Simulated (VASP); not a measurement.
## YB6 (db): single point with PBEsol

YB6 (db):

```xyz
7
Lattice="4.1130 0.0000 0.0000 0.0000 4.1130 0.0000 0.0000 0.0000 4.1130" Properties=species:S:1:pos:R:3 pbc="T T T"
Y     0.0000    0.0000    0.0000
B     0.8191    2.0565    2.0565
B     2.0565    0.8191    2.0565
B     3.2939    2.0565    2.0565
B     2.0565    3.2939    2.0565
B     2.0565    2.0565    0.8191
B     2.0565    2.0565    3.2939
```

The cell isn't the ideal one: the database cell kept.

```json
{
 "Program": "VASP 6.6.1",
 "Task": "single point",
 "Functional": "PBEsol",
 "Potentials or basis": "VASP PAW PBE potentials, release 64 (Y_sv, B)",
 "Cutoff": "520 eV",
 "k mesh": "10 × 10 × 10",
 "Occupations": "gaussian, width 0.1 eV",
 "Spin": "no spin polarisation"
}
```

```
Pressure               : -4.4 GPa
Largest force          : 0.028 eV/Å
Band gap on the k mesh : none (metal or under the smearing width)
```

Forces in eV/Å, atoms in the order of the input:
```
Y    0.000  0.000  0.000
B   -0.028  0.000  0.000
B    0.000 -0.028  0.000
B    0.028  0.000  0.000
B    0.000  0.028  0.000
B    0.000  0.000 -0.028
B    0.000  0.000  0.028
```

Levels at points of the mesh, in eV from the Fermi level:
```tsv
k point	band 10	band 11	band 12	band 13	band 14	band 15	band 16	band 17	band 18	band 19
(0.00, 0.00, 0.00)	-7.01	-7.01	-1.96	-1.96	-1.96	0.98	0.98	1.11	1.11	1.11
(0.50, 0.00, 0.00)	-6.45	-3.86	-3.86	-3.32	-2.57	-1.32	1.16	1.16	1.48	2.01
(0.50, 0.50, 0.00)	-6.77	-4.54	-4.54	-2.96	-2.96	1.50	1.50	1.83	2.27	2.50
(0.50, 0.50, 0.50)	-5.85	-5.85	-2.52	-2.52	-2.52	2.49	2.78	2.78	3.06	3.06
```

Wall time 68 s on 1 thread of AMD EPYC 7R13 Processor (Zen 3), with other jobs on the host, peak memory 0.21 GiB.

Caveat: the PAW data sets were made with another functional, which shifts forces and pressure a little.
